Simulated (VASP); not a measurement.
# MgSe: molecular dynamics at constant energy

MgSe, Fm-3m (no. 225), 8 atoms in the cell. PBE, molecular dynamics; PAW potentials Se, Mg (PBE set).

Ensemble: NVE; Starting temperature (K): 1000.

## Input

INCAR:
```
ALGO     = Normal         # electronic algorithm
ANDERSEN_PROB= 0.0          
EDIFF    = 1E-6           # SCF threshold, eV
ENCUT    = 210            # plane-wave cutoff, eV
GGA      = PE             # functional
IBRION   = 0              # ionic algorithm
ISIF     = 2              # what is computed and relaxed
ISMEAR   = 0              # smearing method
ISYM     = 0            
KPAR     = 2            
LASPH    = T              # aspherical terms in the spheres
LCHARG   = F              # write CHGCAR
LREAL    = Auto         
LWAVE    = F              # write WAVECAR
MDALGO   = 1            
NELM     = 60             # most SCF steps
NELMIN   = 4            
NSW      = 60             # ionic steps
POTIM    = 2.0            # step
PREC     = Normal         # precision mode
RANDOM_SEED= 874211 0 0   
SIGMA    = 0.05           # smearing width, eV
TEBEG    = 1000          
```

KPOINTS:
```
k-points
0
Monkhorst-Pack
  2 2 2
```

POSCAR:
```
MgSe
1.0
    5.4510000000      0.0000000000      0.0000000000
    0.0000000000      5.4510000000      0.0000000000
    0.0000000000      0.0000000000      5.4510000000
Se Mg
4 4
Direct
    0.5000000000      0.0000000000      0.0000000000
    0.5000000000      0.5000000000      0.5000000000
    0.0000000000      0.0000000000      0.5000000000
    0.0000000000      0.5000000000      0.0000000000
    0.0000000000      0.0000000000      0.0000000000
    0.0000000000      0.5000000000      0.5000000000
    0.5000000000      0.0000000000      0.5000000000
    0.5000000000      0.5000000000      0.0000000000
```

Commands:
```
cat potpaw_PBE.64/Se/POTCAR potpaw_PBE.64/Mg/POTCAR > POTCAR
mpirun -np 2 vasp_std > vasp.out
```

## Result

- Rise of the mean potential energy above the start (meV/atom): 57.4
- Mean temperature (K): 493
- Electronic steps per ionic step after the first: 4.0

Course of the run:

| Time (fs) | Temperature (K) | Potential energy less the first (meV/atom) |
|---|---|---|
| 2 | 1000 | 0.0 |
| 12 | 905 | 10.8 |
| 20 | 715 | 32.2 |
| 30 | 434 | 64.1 |
| 38 | 286 | 80.9 |
| 48 | 289 | 80.5 |
| 56 | 404 | 67.4 |
| 66 | 566 | 49.1 |
| 74 | 636 | 41.2 |
| 84 | 609 | 44.2 |
| 92 | 496 | 57.0 |
| 102 | 295 | 79.8 |
| 110 | 171 | 93.8 |
| 120 | 165 | 94.5 |

The mean temperature lies below the starting 1000 K, since the atoms start on their sites and part of their kinetic energy turns into potential energy.

REPORT:
```
MDALGO =   1
         ANDERSEN_PROB =  0.00000000
               SCALING =       0
                 CNEXP =     9.000   14.000
           RANDOM_SEED =            874211                0                0

   original number of atomic DOF:         21
   number of independent constraints:      0
   number of active DOF:                  21

========================================
         MD step No.       1
========================================

  Atomic velocities initialized by STEP_tb

  >Energies
                    E_tot             E_pot             E_kin               EPS                ES
   e_b>   -0.28733361E+02   -0.29638187E+02    0.90482547E+00    0.00000000E+00    0.00000000E+00

  >Temperature
               T_sim     T_inst
   tmprt>   1000.000   1000.000

  >Thermostat, num. of collisions:                0

           RANDOM_SEED =            874211               96                0

[... steps left out ...]

========================================
         MD step No.      60
========================================

  >Energies
                    E_tot             E_pot             E_kin               EPS                ES
   e_b>   -0.28732736E+02   -0.28882027E+02    0.14929085E+00    0.00000000E+00    0.00000000E+00

  >Temperature
               T_sim     T_inst
   tmprt>   1000.000    164.994

  >Thermostat, num. of collisions:                0

           RANDOM_SEED =            874211             2928                0
```

OSZICAR:
```
N       E                     dE             d eps       ncg     rms          rms(c)
DAV:   1     0.898421909610E+02    0.89842E+02   -0.74080E+03   168   0.604E+02
DAV:   2    -0.231540598307E+02   -0.11300E+03   -0.10482E+03   225   0.137E+02
DAV:   3    -0.308330775103E+02   -0.76790E+01   -0.76362E+01   193   0.412E+01
DAV:   4    -0.309116148553E+02   -0.78537E-01   -0.78505E-01   193   0.465E+00
DAV:   5    -0.309128164825E+02   -0.12016E-02   -0.12016E-02   203   0.528E-01    0.640E+00
DAV:   6    -0.298239419219E+02    0.10889E+01   -0.19234E+00   168   0.535E+00    0.423E+00
DAV:   7    -0.296383906689E+02    0.18555E+00   -0.90242E-01   188   0.379E+00    0.189E+00
DAV:   8    -0.296380306242E+02    0.36004E-03   -0.33614E-02   168   0.969E-01    0.217E-01
DAV:   9    -0.296380593122E+02   -0.28688E-04   -0.44786E-04   198   0.114E-01    0.144E-01
DAV:  10    -0.296381903923E+02   -0.13108E-03   -0.35986E-04   183   0.110E-01    0.462E-02
DAV:  11    -0.296381867916E+02    0.36007E-05   -0.32151E-05   203   0.247E-02    0.264E-03
DAV:  12    -0.296381866009E+02    0.19066E-06   -0.16546E-06   109   0.604E-03
[... left out ...]
     58 T=   145. E= -.28732674E+02 F= -.28864201E+02 E0= -.28864201E+02  EK= 0.13153E+00 SP= 0.00E+00 SK= 0.00E+00
     59 T=   152. E= -.28732698E+02 F= -.28869912E+02 E0= -.28869912E+02  EK= 0.13721E+00 SP= 0.00E+00 SK= 0.00E+00
[... last step whole ...]
       N       E                     dE             d eps       ncg     rms          rms(c)
DAV:   1    -0.288820263178E+02   -0.12114E-01   -0.42580E-07    84   0.574E-01    0.114E-03
DAV:   2    -0.288820268526E+02   -0.53471E-06   -0.33719E-06   169   0.983E-03    0.914E-04
DAV:   3    -0.288820268566E+02   -0.39981E-08   -0.80915E-08    84   0.178E-03    0.684E-04
DAV:   4    -0.288820268563E+02    0.29354E-09   -0.92201E-09    84   0.597E-04
     60 T=   165. E= -.28732736E+02 F= -.28882027E+02 E0= -.28882027E+02  EK= 0.14929E+00 SP= 0.00E+00 SK= 0.00E+00
```

Limits: 120 fs of 8 atoms are too short for converged averages; the cell is only 5.5 Å across, so each atom moves in step with near copies of itself.

VASP 6.6.1 took 307 s on 2 cores (AMD EPYC 7R43 (Zen 3)), a shared host.
